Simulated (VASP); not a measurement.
# ThCu2P2 (P-3m1) in VASP: further runs, part 2 of 2

VASP 6.6.1.

## 3. Single point, PBEsol+U, collinear spin

File INCAR:

```
SYSTEM = ThCu2P2
ALGO = Normal ; EDIFF = 1E-6
ENCUT = 700 ; GGA = PS
GGA_COMPAT = .False. ; ISIF = 2
ISMEAR = 0 ; ISPIN = 2
LASPH = .True. ; LCHARG = .False.
LDAU = .True. ; LDAUJ = 0 0 0
LDAUL = -1 2 -1 ; LDAUPRINT = 1
LDAUTYPE = 2 ; LDAUU = 0 6.6 0
LMAXMIX = 6 ; LORBIT = 11
LREAL = .False. ; LWAVE = .False.
MAGMOM = 0 0 1.5 1.5 0 ; NBANDS = 42
NELM = 200 ; PREC = Accurate
SIGMA = 0.1
```

File KPOINTS:

```
k-points
0
Gamma
  7 7 4
  0 0 0
```

File POSCAR:

```
ThCu2P2
1.0
    4.0279998600      0.0000000000      0.0000000000
   -2.0139999300      3.4883502000      0.0000000000
    0.0000000000      0.0000000000      6.4690000000
P Cu Th
2 2 1
Direct
    0.3333333300      0.6666666700      0.2645000000
    0.6666666700      0.3333333300      0.7355000000
    0.3333333300      0.6666666700      0.6370000000
    0.6666666700      0.3333333300      0.3630000000
    0.0000000000      0.0000000000      0.0000000000
```

Potentials or basis: VASP PAW PBE potentials, release 64 (P, Cu_sv_GW, Th).

The run is started by

```
$ cat potpaw_PBE.64/P/POTCAR potpaw_PBE.64/Cu_sv_GW/POTCAR potpaw_PBE.64/Th/POTCAR > POTCAR
$ mpirun -np 1 vasp_std > vasp.out
```

OUTCAR:

```text
SYSTEM = ThCu2P2
   EDIFF = 1E-6
   ENCUT = 700
   GGA = PS
   ISIF = 2
   ISMEAR = 0
   ISPIN = 2
   LASPH = .True.
   LORBIT = 11
   LREAL = .False.
   NELM = 200
   PREC = Accurate

 ion  position               nearest neighbor table
   1  0.333  0.667  0.264-   3 2.41   4 2.41   4 2.41   4 2.41   5 2.89   5 2.89   5 2.89
   2  0.667  0.333  0.736-   4 2.41   3 2.41   3 2.41   3 2.41   5 2.89   5 2.89   5 2.89
   3  0.333  0.667  0.637-   1 2.41   2 2.41   2 2.41   2 2.41
   4  0.667  0.333  0.363-   2 2.41   1 2.41   1 2.41   1 2.41
   5  0.000  0.000  0.000-   1 2.89   2 2.89   1 2.89   2 2.89   2 2.89   1 2.89

  LATTYP: Found a hexagonal cell.
 ALAT       =     4.0279998600
 C/A-ratio  =     1.6060080002

  Lattice vectors:

 A1 = (   4.0279998600,   0.0000000000,   0.0000000000)
 A2 = (  -2.0139999300,   3.4883502000,   0.0000000000)
 A3 = (   0.0000000000,   0.0000000000,   6.4690000000)

Analysis of symmetry for initial positions (statically):
=====================================================================
 Subroutine PRICEL returns:
 Original cell was already a primitive cell.

 Routine SETGRP: Setting up the symmetry group for a
 hexagonal supercell.

 Subroutine GETGRP returns: Found 12 space group operations
 (whereof 12 operations were pure point group operations)
 out of a pool of 24 trial point group operations.

The static configuration has the point symmetry D_3d.

Analysis of symmetry for dynamics (positions and initial velocities):
=====================================================================
 Subroutine PRICEL returns:
 Original cell was already a primitive cell.

 Routine SETGRP: Setting up the symmetry group for a
[... 239 lines left out ...]
 Free energy of the ion-electron system (eV)
  ---------------------------------------------------
  ext. energy  EPLUGINS =         0.00000000
  ---------------------------------------------------
  free energy    TOTEN  =       -26.48701102 eV

  energy without entropy =      -26.48693989  energy(sigma->0) =      -26.48697546

 E-fermi :   7.0982     XC(G=0): -11.3193

 val. band max:        6.9295404611   @ k =   0.0000   0.0000   0.0000
 cond. band min:       7.2937852216   @ k =   0.4286   0.0000   0.5000
 fundamental gap:      0.3642447605
 Fermi energy:         7.0982277684

 spin component 1

 k-point     1 :       0.0000    0.0000    0.0000
  band No.  band energies     occupation
      1    -103.4597      1.00000
      2    -103.4583      1.00000
      3     -61.0920      1.00000
      4     -61.0872      1.00000
      5     -61.0358      1.00000
      6     -61.0358      1.00000
[... 2153 lines left out ...]
     41      11.7698      0.00000
     42      11.8357      0.00000

 [... further k-points ...]

------------------------ aborting loop because EDIFF is reached ----------------------------------------

  FORCE on cell =-STRESS in cart. coord.  units (eV):
  Direction    XX          YY          ZZ          XY          YZ          ZX
  --------------------------------------------------------------------------------------
  -------------------------------------------------------------------------------------
  Total       -2.0081429     -2.0081429     -2.1849949     -0.0000000      0.0000000     -0.0000000
  in kB      -35.3963536    -35.3963535    -38.5136198     -0.0000000      0.0000000     -0.0000000
  external PRESSURE =     -36.4354423 kB  Pullay stress =       0.0000000 kB

 VOLUME and BASIS-vectors are now :
 -----------------------------------------------------------------------------
  energy-cutoff  :      700.00
  volume of cell :       90.90
      direct lattice vectors                 reciprocal lattice vectors
     4.027999860  0.000000000  0.000000000     0.248262173  0.143334233  0.000000000
    -2.013999930  3.488350200  0.000000000     0.000000000  0.286668466  0.000000000
     0.000000000  0.000000000  6.469000000     0.000000000  0.000000000  0.154583398

 POSITION                                       TOTAL-FORCE (eV/Angst)
 -----------------------------------------------------------------------------------
     -0.00000      2.32557      1.71105        -0.000000      0.000000      0.060962
      2.01400      1.16278      4.75795         0.000000     -0.000000     -0.060962
     -0.00000      2.32557      4.12075        -0.000000      0.000000     -0.045550
      2.01400      1.16278      2.34825         0.000000     -0.000000      0.045550
      0.00000      0.00000      0.00000        -0.000000      0.000000      0.000000
 -----------------------------------------------------------------------------------
    total drift:                                0.000000      0.000000      0.000000

  FREE ENERGIE OF THE ION-ELECTRON SYSTEM (eV)
  ---------------------------------------------------
  free  energy   TOTEN  =       -26.4870110246 eV

  energy  without entropy=      -26.4869398889  energy(sigma->0) =      -26.48697546

 total charge

# of ion       s       p       d       f       tot
--------------------------------------------------
    1        1.013   1.509   0.000   0.000   2.522
    2        1.013   1.509   0.000   0.000   2.522
    3        2.240   6.370   9.083   0.003  17.695
    4        2.240   6.370   9.083   0.003  17.695
    5        2.112   5.842   1.036   0.427   9.418
--------------------------------------------------
tot          8.617  21.599  19.203   0.432  49.852

 magnetization (x)

# of ion       s       p       d       f       tot
--------------------------------------------------
    1       -0.000   0.000   0.000   0.000   0.000
    2       -0.000   0.000   0.000   0.000   0.000
    3        0.000   0.000  -0.000   0.000  -0.000
    4        0.000   0.000  -0.000   0.000  -0.000
    5        0.000  -0.000  -0.000  -0.000  -0.000
--------------------------------------------------
tot          0.000   0.000  -0.000  -0.000  -0.000
```

stdout:

```text
POSCAR found type information on POSCAR P CuTh
 POSCAR found :  3 types and       5 ions
 scaLAPACK will be used
 -----------------------------------------------------------------------------
|                                                                             |
|                                                                             |
|     You enforced a specific xc type in the INCAR file but a different       |
|     I HOPE YOU KNOW WHAT YOU ARE DOING!                                     |
|                                                                             |
 -----------------------------------------------------------------------------

 LDA part: xc-table for (Slater+PW92), standard interpolation
 POSCAR, INCAR and KPOINTS ok, starting setup
 FFT: planning ... GRIDC
 FFT: planning ... GRID_SOFT
 FFT: planning ... GRID
 WAVECAR not read
 entering main loop
```

It took 6.7 min on 1 thread of Intel Xeon Platinum 8259CL at 2.50GHz (Skylake/Cascade Lake), shared host; peak memory 0.5 GiB.

Results:

```
Free energy                                           : -26.4870 eV
Pressure                                              : -3.6 GPa
Largest force                                         : 0.061 eV/Å
Band gap on the k mesh                                : 0.36 eV (least direct gap 0.79 eV)
Net moment                                            : 0.00 μB per cell
Valence electrons inside the program's atomic spheres : P 2.52; Cu 17.70; Th 9.42
```

Forces in eV/Å, atoms in the order of the input:
```
P    0.000  0.000  0.061
P    0.000  0.000 -0.061
Cu   0.000  0.000 -0.046
Cu   0.000  0.000  0.046
Th   0.000  0.000  0.000
```

Levels at points of the mesh, in eV from the valence-band top:
Spin up:
| k point | band 28 | band 29 | band 30 | band 31 | band 32 | band 33 |
| --- | --- | --- | --- | --- | --- | --- |
| (0.00, 0.00, 0.00) | -0.51 | 0.00 | 0.00 | 1.32 | 1.78 | 1.80 |
| (0.00, 0.00, 0.50) | -1.27 | -0.53 | -0.53 | 1.24 | 1.67 | 1.75 |
Spin down:
| k point | band 27 | band 28 | band 29 | band 30 | band 31 | band 32 | band 33 | band 34 |
| --- | --- | --- | --- | --- | --- | --- | --- | --- |
| (0.00, 0.00, 0.00) | -1.50 | -0.51 | 0.00 | 0.00 | 1.32 | 1.78 | 1.80 | 1.80 |
| (0.00, 0.00, 0.50) | -1.27 | -1.27 | -0.53 | -0.53 | 1.24 | 1.67 | 1.75 | 1.75 |

Eigenvalues of the final occupation matrices:
```csv
site,spin,trace,eigenvalues
site 3 d,1,4.56,0.89 0.91 0.91 0.92 0.92
site 3 d,2,4.56,0.89 0.91 0.91 0.92 0.92
site 4 d,1,4.56,0.89 0.91 0.91 0.92 0.92
site 4 d,2,4.56,0.89 0.91 0.91 0.92 0.92
```

Caveat: the cell stands under tension; the PAW data sets were made with another functional, which shifts forces and pressure a little; spin-orbit coupling is left out, which moves the levels of the heavy elements; an odd mesh through Γ misses points on the zone boundary, where band edges can lie; the U is typed as a test and isn't derived for this compound.

## 4. Single point, PBEsol+U, collinear spin

File INCAR:

```
PREC = Accurate ; ENCUT = 700
EDIFF = 1E-6 ; ISMEAR = 0
SIGMA = 0.1 ; LREAL = False
LASPH = True ; NELM = 200
ALGO = Normal ; ISIF = 2
LWAVE = False ; LCHARG = True
ISPIN = 2 ; MAGMOM = 0 0 1 -1 0
LORBIT = 11 ; LMAXMIX = 6
LDAU = True ; LDAUTYPE = 2
LDAUL = -1 2 -1 ; LDAUU = 0 6.6 0
LDAUJ = 0 0 0 ; LDAUPRINT = 1
GGA = PS ; LELF = True
LVHAR = True ; NBANDS = 42
GGA_COMPAT = False
```

File KPOINTS:

```
regular mesh
0
Gamma
  7 7 4
```

POSCAR is that of step 3.

Potentials or basis: VASP PAW PBE potentials, release 64 (P, Cu_sv_GW, Th).

The run is started by

```
$ cat potpaw_PBE.64/P/POTCAR potpaw_PBE.64/Cu_sv_GW/POTCAR potpaw_PBE.64/Th/POTCAR > POTCAR
$ mpirun -np 1 vasp_std > vasp.out
```

OUTCAR:

```text
PREC = Accurate
   ENCUT = 700
   EDIFF = 1E-6
   ISMEAR = 0
   LREAL = False
   LASPH = True
   NELM = 200
   ISIF = 2
   ISPIN = 2
   LORBIT = 11
   GGA = PS

 ion  position               nearest neighbor table
   1  0.333  0.667  0.264-   3 2.41   4 2.41   4 2.41   4 2.41   5 2.89   5 2.89   5 2.89
   2  0.667  0.333  0.736-   4 2.41   3 2.41   3 2.41   3 2.41   5 2.89   5 2.89   5 2.89
   3  0.333  0.667  0.637-   1 2.41   2 2.41   2 2.41   2 2.41
   4  0.667  0.333  0.363-   2 2.41   1 2.41   1 2.41   1 2.41
   5  0.000  0.000  0.000-   1 2.89   2 2.89   1 2.89   2 2.89   2 2.89   1 2.89

  LATTYP: Found a hexagonal cell.
 ALAT       =     4.0279998600
[... 2470 lines left out ...]
 -----------------------------------------------------------------------------------
     -0.00000      2.32557      1.71105        -0.000000      0.000000      0.060638
      2.01400      1.16278      4.75795         0.000000     -0.000000     -0.060638
     -0.00000      2.32557      4.12075         0.000000      0.000000     -0.046310
      2.01400      1.16278      2.34825        -0.000000      0.000000      0.046310
      0.00000      0.00000      0.00000         0.000000      0.000000      0.000000
 -----------------------------------------------------------------------------------
    total drift:                                0.000000      0.000000      0.000000

  FREE ENERGIE OF THE ION-ELECTRON SYSTEM (eV)
  ---------------------------------------------------
  free  energy   TOTEN  =       -26.4870115394 eV

  energy  without entropy=      -26.4869405325  energy(sigma->0) =      -26.48697604

 total charge

# of ion       s       p       d       f       tot
--------------------------------------------------
    1        1.013   1.509   0.000   0.000   2.522
    2        1.013   1.509   0.000   0.000   2.522
    3        2.240   6.370   9.084   0.003  17.695
    4        2.240   6.370   9.084   0.003  17.695
    5        2.112   5.842   1.036   0.427   9.418
--------------------------------------------------
tot          8.617  21.599  19.203   0.432  49.852

 magnetization (x)

# of ion       s       p       d       f       tot
--------------------------------------------------
    1       -0.000  -0.000   0.000   0.000  -0.000
    2        0.000   0.000   0.000   0.000   0.000
    3        0.000   0.000  -0.000   0.000  -0.000
    4       -0.000  -0.000   0.000  -0.000   0.000
    5        0.000   0.000   0.000   0.000   0.000
--------------------------------------------------
tot          0.000   0.000   0.000   0.000   0.000
```

OSZICAR:

```text
N       E                     dE             d eps       ncg     rms          rms(c)
DAV:   1     0.109500003176E+04    0.10950E+04   -0.40119E+04  7580   0.344E+03
DAV:   2     0.131246971756E+03   -0.96375E+03   -0.90034E+03  7286   0.103E+03
DAV:   3    -0.147434452529E+02   -0.14599E+03   -0.13997E+03  8876   0.449E+02
DAV:   4    -0.276872278768E+02   -0.12944E+02   -0.12785E+02  9160   0.155E+02
DAV:   5    -0.283084758758E+02   -0.62125E+00   -0.61855E+00  8272   0.249E+01    0.392E+01
DAV:   6    -0.274438850109E+02    0.86459E+00   -0.26315E+01  8712   0.207E+02    0.282E+01
DAV:   7    -0.273837943157E+02    0.60091E-01   -0.20104E+01  7568   0.207E+02    0.173E+01
DAV:   8    -0.264811314241E+02    0.90266E+00   -0.58118E+00  8136   0.121E+02    0.426E+00
DAV:   9    -0.265023754811E+02   -0.21244E-01   -0.55652E-01  9048   0.154E+01    0.155E+00
DAV:  10    -0.264853986054E+02    0.16977E-01   -0.95675E-02  9352   0.122E+01    0.780E-01
DAV:  11    -0.264869524539E+02   -0.15538E-02   -0.18530E-02  9064   0.254E+00    0.337E-01
DAV:  12    -0.264870328839E+02   -0.80430E-04   -0.16024E-03  8912   0.171E+00    0.216E-01
DAV:  13    -0.264870028074E+02    0.30077E-04   -0.61860E-04  9272   0.538E-01    0.102E-01
DAV:  14    -0.264870066946E+02   -0.38872E-05   -0.12177E-04  9248   0.578E-01    0.297E-02
DAV:  15    -0.264870107351E+02   -0.40406E-05   -0.10123E-05  5472   0.165E-01    0.106E-02
DAV:  16    -0.264870115394E+02   -0.80424E-06   -0.82295E-06  6152   0.412E-02
   1 F= -.26487012E+02 E0= -.26486976E+02  d E =-.710069E-04  mag=    -0.0000
```

Wall time 3.9 min (1 thread of Intel Xeon 6975P-C (Granite Rapids), shared host); peak memory 0.51 GiB.

What came out:

```
Free energy                                           : -26.4870 eV
Pressure                                              : -3.3 GPa
Largest force                                         : 0.061 eV/Å
Band gap on the k mesh                                : 0.36 eV (least direct gap 0.79 eV)
Net moment                                            : 0.00 μB per cell
Valence electrons inside the program's atomic spheres : P 2.52; Cu 17.70; Th 9.42
```

Forces in eV/Å, atoms in the order of the input:
```
P    0.000  0.000  0.061
P    0.000  0.000 -0.061
Cu   0.000  0.000 -0.046
Cu   0.000  0.000  0.046
Th   0.000  0.000  0.000
```

Eigenvalues of the final occupation matrices:
```
    site  spin  trace               eigenvalues
site 3 d     1   4.56  0.89 0.91 0.91 0.92 0.92
site 3 d     2   4.56  0.89 0.91 0.91 0.92 0.92
site 4 d     1   4.56  0.89 0.91 0.91 0.92 0.92
site 4 d     2   4.56  0.89 0.91 0.91 0.92 0.92
```

Caveat: the cell stands under tension; the PAW data sets were made with another functional, which shifts forces and pressure a little; spin-orbit coupling is left out, which moves the levels of the heavy elements; an odd mesh through Γ misses points on the zone boundary, where band edges can lie; the U is typed as a test and isn't derived for this compound.
